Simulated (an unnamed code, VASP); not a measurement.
**CsH: VASP beside the unnamed code**

Wanted: the spread between two codes on one cell, functional and k mesh.

Program: the unnamed code. Level of theory: plane waves, with VASP 6.6.1 beside it; relaxation of cell and atoms at PBEsol. Results are calculated unless marked as measured.

The database entry behind the starting cell differs from later determinations by our own check (0.1 to 0.3 % short, probably kX units), so it need not match the best structure at ambient conditions.

**1. The starting structure**

Symmetry: Fm-3m, No. 225, cubic system. Conventional cell: a = 6.229 Å, b = 6.229 Å, c = 6.229 Å, α = 90.00°, β = 90.00°, γ = 90.00°. Cs has 6 H at 3.11 Å nearest. Nearest to H lie 6 Cs at 3.11 Å. Farther neighbours are not listed.

**2. The unnamed code: relaxation of cell and atoms, PBEsol**

The unnamed code runs on its default PAW (the set named soft_2) files.

The relaxed volume is the usual yardstick between codes: its relative difference is about their pressure difference at one cell divided by the bulk modulus.

Input file input.yaml:

```yaml
crystal:
  lattice:
    - [0.0, 3.1145095815, 3.1145095815]
    - [3.1145095815, 0.0, 3.1145095815]
    - [3.1145095815, 3.1145095815, 0.0]
  atoms:
    - { symbol: Cs, position: [0.0, 0.0, 0.0] }
    - { symbol: H, position: [0.5, 0.5, 0.5] }
hamiltonian:
  xc: pbesol
  pseudopotentials: { kind: paw }
kpoints:
  mp_grid: { grid: [5, 5, 5] }
scf:
  occupations: { method: gaussian, width: 0.1 }
relax:
  f_tol: 0.01
  max_steps: 60
  cell: { stress_tol: 0.05 }
output:
  forces: true
  stress: true
  write_density: true
  write_potential: true
  elf: true
  volumetric_format: npy
```

Started as:

```sh
$ dft run input.yaml --threads 4 --pin off --max-ram 9216MiB --backend cpu --events-out ev --progress --plain --runs-dir out
```

Numbers of over 12 decimals in the logs are rounded to 6 here.

The program printed:

```text
Engine: dft, aarch64-unknown-linux-gnu
Pseudopotentials: kind: paw
Pseudopotential: Cs, paw, valence charge 9, recommended cutoff 420 eV (normal), Cs.paw
Pseudopotential: H, paw, valence charge 1, recommended cutoff 420 eV (normal), H.paw
Functional definition: PBEsol
  exchange = pbesol_x
  correlation = pbesol_c
Crystal: 2 atoms, lattice volume = 60.423 Å³
Basis set: ecut = 420 eV, 1243 PW (Γ), exchange–correlation on 60×60×60 points (8 copies of the dense FFT grid, shifted against one another)
Bands: 9, of which v1, the nominal top of the filled ones, is band 5 counted from 1 (4 counted from 0)
Symmetry: 48 space group operations
Space group: Fm-3m (ITA 225), of the structure as read, at distance tolerance 3.9e-5 Å
k-points: 10 of 125
Non-local potential: Cs, projectors of the file, l = 0: 3, l = 1: 2, l = 2: 2, l = 3: 2
Non-local potential: H, projectors of the file, l = 0: 2, l = 1: 1
PAW form: soft (Blöchl's): semilocal exchange-correlation on the pseudo side does not see the compensation charge
PAW frozen core: Cs, regenerated for the run's functional, and the local potential with it (the file was generated under x = pbe(κ = 0.804, μ = 0.219515), c = pbe(β = 0.066725))
PAW one-centre angular grid: Cs, 194 points (default); XC on 64 Gauss nodes
PAW one-centre angular grid: H, 110 points (default); XC on 64 Gauss nodes
Initial density: superposition of atomic densities (neutral atoms: chi_scale 0, normalization atom), corrected by the library's trained network
Initial wavefunctions: pseudopotential atomic-orbital guess
Functional: x = pbesol(κ = 0.804, μ = 0.123457), c = pbesol(β = 0.046)
SCF iter   1: F=—  HF=-5601.803841 eV  |F-HF|=—  |Δ(HF+E_count)|=         —  Δρ=4.53e-3  dr2=1.25e-2  ethr=1.77e-3  ⟨swp⟩=6.2  Hψ=736  notcnv=0
preconditioner: auto → none  [insulator: Δε(μ)=2.473 eV  Ē_g=11.440 eV  σ=0.100 eV  W_gap=1.00  n_scr=14 (ndim 8)  ℏωp=13.5 eV  f_vac=0.014  D(μ)=0.00/eV (n_scr^D=0)  ε∞_Penn≈2.4]
SCF iter   2: F=—  HF=-5601.800001 eV  |F-HF|=—  |Δ(HF+E_count)|=   3.84e-3  Δρ=1.06e-3  dr2=6.28e-4  ethr=1.25e-4  ⟨swp⟩=1.4  Hψ=174  notcnv=0
SCF iter   3: F=—  HF=-5601.799903 eV  |F-HF|=—  |Δ(HF+E_count)|=   9.81e-5  Δρ=2.43e-4  dr2=2.59e-5  ethr=6.28e-6  ⟨swp⟩=2.0  Hψ=100  notcnv=0
SCF iter   4: F=—  HF=-5601.799910 eV  |F-HF|=—  |Δ(HF+E_count)|=   6.69e-6  Δρ=5.87e-5  dr2=1.16e-6  ethr=2.59e-7  ⟨swp⟩=2.0  Hψ=131  notcnv=0
iter 5 did not close the SCF: its close was put off for the readings that it lacked (scf_convergence_deferred on its scf_iter line)
SCF iter   5: F=-5601.799910 eV  HF=-5601.799910 eV  |F-HF|=2.60e-8  |Δ(HF+E_count)|=   5.84e-7  Δρ=8.25e-6  dr2=3.79e-8  ethr=1.16e-8  ⟨swp⟩=2.0  Hψ=138  notcnv=0
SCF iter   6: F=-5601.799910 eV  HF=-5601.799910 eV  |F-HF|=6.53e-10  |Δ(HF+E_count)|=   1.61e-8  Δρ=6.88e-7  dr2=3.10e-10  ethr=3.79e-10  ⟨swp⟩=5.9  Hψ=468  notcnv=0
SCF 1 converged in 6 iterations: F = -5601.799910 eV  dr2 = 3.10e-10
  greatest PAW one-centre occupation: 0.927 electrons in one spin orbital (limit 2), on the Cs atom at site 0 (counted from 0), in its partial waves of l = 0
relax step   1: F+E_penalty+E_count = -5601.79991047 eV  Δ(F+E_penalty+E_count) = +0.000e0 eV  max|allowed force component| = 4.047e-31 eV/Å  Δτ_max = 0.0000 Å  P = +0.119 GPa  Ω = 60.423 Å³  (6 SCF iters, dr2 threshold 1.00e-7 eV, accepted)
[...]
relax step   2: F+E_penalty+E_count = -5601.80004693 eV  Δ(F+E_penalty+E_count) = -1.365e-4 eV  max|allowed force component| = 2.856e-31 eV/Å  Δτ_max = 0.0000 Å  P = +0.059 GPa  Ω = 60.768 Å³  energy of the carried Pulay correction = -5.440e-5 eV  (4 SCF iters, dr2 threshold 3.51e-8 eV, accepted)
[...]
relax step   3: F+E_penalty+E_count = -5601.80005669 eV  Δ(F+E_penalty+E_count) = -9.758e-6 eV  max|allowed force component| = 4.109e-31 eV/Å  Δτ_max = 0.0000 Å  P = +0.001 GPa  Ω = 61.109 Å³  energy of the carried Pulay correction = -1.078e-4 eV  (4 SCF iters, dr2 threshold 8.56e-9 eV, accepted)
[...]
relax step   4: F+E_penalty+E_count = -5601.80013864 eV  Δ(F+E_penalty+E_count) = -8.195e-5 eV  max|allowed force component| = 3.266e-31 eV/Å  Δτ_max = 0.0000 Å  P = +0.003 GPa  Ω = 61.109 Å³  stress off target by 2.57e-3 GPa  SCF on the basis re-selected at this cell (its energy is not comparable with the rows above)  (5 SCF iters)
basis re-selected at this cell: Δ(F+E_penalty+E_count) = -8.195e-5 eV, ΔP = +0.002 GPa vs the last step (what re-selecting the basis moved, of the pressure what is left beyond the Pulay correction that the steps carried, after the strain that the cell walked since its last selection, with what the two solves' SCF thresholds leave and, on support functions, any second-order correction that the steps lacked; it is no m [...]
SCF converged after 5 iterations
Free energy (F): -5601.800139 eV
Harris-Foulkes:  -5601.800139 eV  (|F-HF|=2.64e-11)
Internal energy: -5601.800139 eV  (E = F + TS)
E sigma→0 (E₀):  -5601.800139 eV
Fermi energy:    4.774789 eV
--- Per-component energies (eV) ---
  E_band       = -56.676729
  E_kinetic    = 155.371229
  E_local      = -252.936392  (includes V_loc(G=0)·N_el)
  E_nonlocal   = 32.435828
  E_hartree    = 84.251864
  E_xc         = -181.659522
  E_vxc        = -137.821877  (∫ρ·V_xc dr)
  E_paw        = -4983.900925  (= ΣΔE_a)
  E_vpaw       = -22.228208  (= ΣTr[D̂ρ^β])
  E_aug_tail   = -0.001039  (compensation charges beyond the density's cutoff)
  E_ewald      = -455.505341
  E_core_change = 0.144160  (= ΣΔE_core)
  E_smearing   = -0.000000  (= −TS)
  E_closure    = 0.000000  (closes the sum)
  Σ components = -5601.800139   (vs F -5601.800139, Δ=0.00e0)
--- Forces (eV/Å), atoms counted from 1 ---
  atom   1  Cs    -0.00000000     0.00000000    -0.00000000
  atom   2  H      0.00000000    -0.00000000     0.00000000
  max |Σ_I F_I| component: 5.30e-31 eV/Å
--- Stress (GPa, compression-positive) ---
        0.002566      -0.000000      -0.000000
       -0.000000       0.002566       0.000000
       -0.000000      -0.000000       0.002566
  P = ⅓ Tr σ = 0.0026 GPa (0.026 kbar)
--- Band table (eV; the first three rows and the last of 10) ---
  k-point 0: bands = ["-17.7635", "-4.1356", "-4.1356", "-4.1356", "1.8029", "8.8366", "8.8366", "8.8366", "9.7277"]
  k-point 1: bands = ["-17.7297", "-4.5243", "-4.1743", "-4.1743", "2.4278", "7.6455", "8.9657", "8.9657", "9.4624"]
  k-point 2: bands = ["-17.6739", "-5.0561", "-4.2354", "-4.2354", "3.4833", "6.0662", "8.4509", "8.4509", "10.4439"]
  k-point 9: bands = ["-17.6404", "-4.8588", "-4.6169", "-4.4223", "2.9295", "7.4753", "7.6263", "9.3401", "11.3763"]
--- Relaxed structure (3 steps of the walk, 3 accepted, 1 SCFs on fresh bases) ---
  F+E_penalty+E_count = -5601.80013864 eV   max|allowed force component| = 3.266e-31 eV/Å   (the final SCF, on the basis selected at the relaxed cell)
  cell:  # Å, volume = 61.1094 Å³
    - [0, 3.126266, 3.126266]
    - [3.126266, 0, 3.126266]
    - [3.126266, 3.126266, 0]
  atoms:
    - { symbol: Cs, position: [0, 0, 0] }
    - { symbol: H, position: [0.5, 0.5, 0.5] }
```

The job ended after 1 s (4 threads of Arm Neoverse V1, shared host; peak memory 0.28 GiB).

**3. VASP: relaxation of cell and atoms, PBEsol**

The same cell, functional, mesh and smearing now go to VASP, with its own data sets and cutoff.

Lines of VASP's logs that name or quote its potential files are left out.

Input file INCAR:

```
SYSTEM = CsH
PREC = Accurate
ENCUT = 350
EDIFF = 1E-06
NELM = 120
ISMEAR = 0
SIGMA = 0.1
LREAL = .FALSE.
ALGO = Normal
GGA = PS
NBANDS = 11
LORBIT = 11
LWAVE = .FALSE.
LCHARG = .FALSE.
KPAR = 4
IBRION = 2
NSW = 30
ISIF = 3
EDIFFG = -0.02
POTIM = 0.4
```

Input file POSCAR:

```
CsH
1.0
    0.0000000000      3.1145095815      3.1145095815
    3.1145095815      0.0000000000      3.1145095815
    3.1145095815      3.1145095815      0.0000000000
Cs H
1 1
Direct
    0.0000000000      0.0000000000      0.0000000000
    0.5000000000      0.5000000000      0.5000000000
```

Input file KPOINTS:

```
Automatic mesh
0
Gamma
5 5 5
0 0 0
```

Potentials, in the order of the species: Cs_sv and H (PBE family, release 64).

Started as:

```sh
$ mpirun -np 4 vasp_std
```

The program printed:

```text
[banner, memory and clock lines left out]
running    4 mpi-ranks, on    1 nodes
 distrk:  each k-point on    1 cores,    4 groups
 distr:  one band on    1 cores,    1 groups

 POSCAR found type information on POSCAR CsH
 POSCAR found :  2 types and       2 ions
|                                                                             |
|               ----> ADVICE to this user running VASP <----                  |
|                                                                             |
|     You enforced a specific xc type in the INCAR file but a different       |
|     [... a line on the potential file left out ...]
|     I HOPE YOU KNOW WHAT YOU ARE DOING!                                     |
|                                                                             |

 LDA part: xc-table for (Slater+PW92), standard interpolation
 POSCAR, INCAR and KPOINTS ok, starting setup
 FFT: planning ... GRIDC
 FFT: planning ... GRID_SOFT
 FFT: planning ... GRID
 WAVECAR not read
 entering main loop
       N       E                     dE             d eps       ncg     rms          rms(c)
DAV:   1     0.379713199305E+02    0.37971E+02   -0.34506E+03   220   0.562E+02
DAV:   2    -0.252287792915E+01   -0.40494E+02   -0.39261E+02   288   0.107E+02
DAV:   3    -0.531692835675E+01   -0.27941E+01   -0.27920E+01   279   0.309E+01
DAV:   4    -0.533350115247E+01   -0.16573E-01   -0.16572E-01   244   0.284E+00
DAV:   5    -0.533356496677E+01   -0.63814E-04   -0.63814E-04   272   0.180E-01    0.347E+00
DAV:   6    -0.470234430843E+01    0.63122E+00   -0.55757E-01   232   0.307E+00    0.147E+00
DAV:   7    -0.457110603078E+01    0.13124E+00   -0.50954E-01   243   0.280E+00    0.604E-01
DAV:   8    -0.459063171363E+01   -0.19526E-01   -0.59479E-02   237   0.114E+00    0.323E-01
DAV:   9    -0.458532884550E+01    0.53029E-02   -0.10745E-02   252   0.499E-01    0.325E-02
DAV:  10    -0.458552888038E+01   -0.20003E-03   -0.17497E-03   223   0.171E-01    0.297E-02
DAV:  11    -0.458558030718E+01   -0.51427E-04   -0.20413E-04   229   0.661E-02    0.188E-02
DAV:  12    -0.458556983851E+01    0.10469E-04   -0.37051E-05   244   0.311E-02    0.159E-03
DAV:  13    -0.458557061517E+01   -0.77666E-06   -0.43439E-06   237   0.887E-03
   1 F= -.45855706E+01 E0= -.45855706E+01  d E =-.458557E+01
 curvature:   0.00 expect dE= 0.000E+00 dE for cont linesearch  0.000E+00
 trial: gam= 0.00000 g(F)=  0.147E-64 g(S)=  0.234E-04 ort = 0.000E+00 (trialstep = 0.100E+01)
 search vector abs. value=  0.234E-04
 reached required accuracy - stopping structural energy minimisation
```

From OUTCAR (step 3):

```text
ion  position               nearest neighbor table
   1  0.000  0.000  0.000-
   2  0.500  0.500  0.500-

  LATTYP: Found a face centered cubic cell.
 ALAT       =     6.2290191630

 Subroutine GETGRP returns: Found 48 space group operations
 (whereof 48 operations were pure point group operations)

The static configuration has the point symmetry O_h .

 Found     10 irreducible k-points:

   k-points           NKPTS =     10   k-points in BZ     NKDIM =     10   number of bands    NBANDS=     11

   dimension x,y,z NGX =    28 NGY =   28 NGZ =   28
   dimension x,y,z NGXF=    56 NGYF=   56 NGZF=   56

   ENCUT  =  350.0 eV  25.72 Ry    5.07 a.u.   6.72  6.72  6.72*2*pi/ulx,y,z

   NELECT =      10.0000    total number of electrons

 k-points in reciprocal lattice and weights: Automatic mesh
   0.00000000  0.00000000  0.00000000       0.008
   0.20000000  0.00000000  0.00000000       0.064
   0.40000000  0.00000000  0.00000000       0.064
   0.20000000  0.20000000  0.00000000       0.048
   0.40000000  0.20000000  0.00000000       0.192
  -0.40000000  0.20000000  0.00000000       0.192
  -0.20000000  0.20000000  0.00000000       0.096
   0.40000000  0.40000000  0.00000000       0.048
  -0.40000000  0.40000000  0.00000000       0.096
  -0.40000000  0.40000000  0.20000000       0.192

 average (electrostatic) potential at core
       1 -50.4178       2 -32.2504

 E-fermi :   0.6677

 k-point     1 :       0.0000    0.0000    0.0000
  band No.  band energies     occupation
      1     -21.0893      2.00000
      2      -7.4511      2.00000
      3      -7.4511      2.00000
      4      -7.4511      2.00000
      5      -1.5385      2.00000
      6       5.5126      0.00000
      7       5.5126      0.00000
      8       5.5126      0.00000
      9       6.4552      0.00000
     10       7.4230      0.00000
    ...

 k-point     2 :       0.2000    0.0000    0.0000
  band No.  band energies     occupation
      1     -21.0539      2.00000
      2      -7.8534      2.00000
      3      -7.4911      2.00000
      4      -7.4911      2.00000
      5      -0.9016      2.00000
      6       4.3406      0.00000
      7       5.6553      0.00000
      8       5.6553      0.00000
      9       6.2411      0.00000
     10       6.9795      0.00000
    ...

 k-point     3 :       0.4000    0.0000    0.0000
  band No.  band energies     occupation
      1     -20.9955      2.00000
      2      -8.4013      2.00000
      3      -7.5539      2.00000
      4      -7.5539      2.00000
      5       0.1770      2.00000
      6       2.7337      0.00000
      7       5.1261      0.00000
      8       5.1261      0.00000
      9       7.3106      0.00000
     10       8.3616      0.00000
    ...

  Total       -0.0201228     -0.0201228     -0.0201228      0.0000000      0.0000000     -0.0000000
  in kB       -0.5335807     -0.5335807     -0.5335807      0.0000000      0.0000000     -0.0000000
  external PRESSURE =      -0.5335807 kB  Pullay stress =       0.0000000 kB

  energy-cutoff  :      350.00
  volume of cell :       60.42
      direct lattice vectors                 reciprocal lattice vectors
     0.000000000  3.114509582  3.114509582    -0.160538919  0.160538919  0.160538919
     3.114509582  0.000000000  3.114509582     0.160538919 -0.160538919  0.160538919
     3.114509582  3.114509582  0.000000000     0.160538919  0.160538919 -0.160538919

 POSITION                                       TOTAL-FORCE (eV/Angst)
 -----------------------------------------------------------------------------------
      0.00000      0.00000      0.00000         0.000000      0.000000      0.000000
      3.11451      3.11451      3.11451         0.000000     -0.000000     -0.000000
 -----------------------------------------------------------------------------------
    total drift:                               -0.000000      0.000000      0.000000

  FREE ENERGIE OF THE ION-ELECTRON SYSTEM (eV)
  ---------------------------------------------------
  free  energy   TOTEN  =        -4.5855706152 eV

  energy  without entropy=       -4.5855706152  energy(sigma->0) =       -4.58557062

 reached required accuracy - stopping structural energy minimisation

 total charge
# of ion       s       p       d       tot
------------------------------------------
    1        1.860   4.682   0.041   6.583
    2        0.482   0.000   0.000   0.482
--------------------------------------------------
tot          2.342   4.682   0.041   7.065

[... 3 further parts left out ...]
```

CONTCAR:

```
CsH
   1.00000000000000
     0.0000000000000000    3.1145095815000001    3.1145095815000001
     3.1145095815000001    0.0000000000000000    3.1145095815000001
     3.1145095815000001    3.1145095815000001    0.0000000000000000
  Cs              H
     1     1
Direct
     0.0000000000000000    0.0000000000000000    0.0000000000000000
     0.5000000000000000    0.5000000000000000    0.5000000000000000
```

**4. Comparison**

Known differences besides the PAW data sets themselves: both relaxations stop at a tolerance, which leaves soft axes loose, and VASP keeps its plane-wave basis; the cutoff is 420 eV in the unnamed code and 350 eV in VASP; the unnamed code makes its cores anew for this functional, VASP keeps those of its PBE data sets; VASP leaves aspherical gradient terms in its spheres out (LASPH is not set), the unnamed code keeps them; the unnamed code adds a Pulay correction to the stress that steers its cell, VASP none. Total energies have different zeros and are not compared.

Compared:

```tsv
quantity	unnamed code	VASP	difference
volume (Å³)	61.11	60.42	+1.14 %
edge a after relaxation, in the typed setting (Å)	4.421	4.405	+0.38 %
```

The walks stopped with 0.00 GPa left in the unnamed code and -0.05 GPa in VASP; each walk ends within a tolerance, so the volume difference is uncertain by about these residues over the bulk modulus, most in soft cells.

**5. Results**

| Item | Value |
| --- | --- |
| difference in volume (relaxation of cell and atoms, PBEsol) | 1.1 % |

What this shows: The difference in volume is 1.1 % (relaxation of cell and atoms, PBEsol), within the 1.2 % picked in this series as the mark of a large difference, as far as the stopping tolerances let one tell. How closely two codes agree says nothing of how well the functional describes the real material.

[Lines on the potential files, build, host, timing and source positions are cut from VASP's logs without a mark.]

[Logs are printed without paths, hosts, clocks, repeated set-up lines and the standing remarks that a program may print on its own settings, such as how far it seeks lower states.]

[Hosts, paths, dates, database ids (printed as entryN), source tags and the programs' standing remarks are cut or masked in the printed files.]
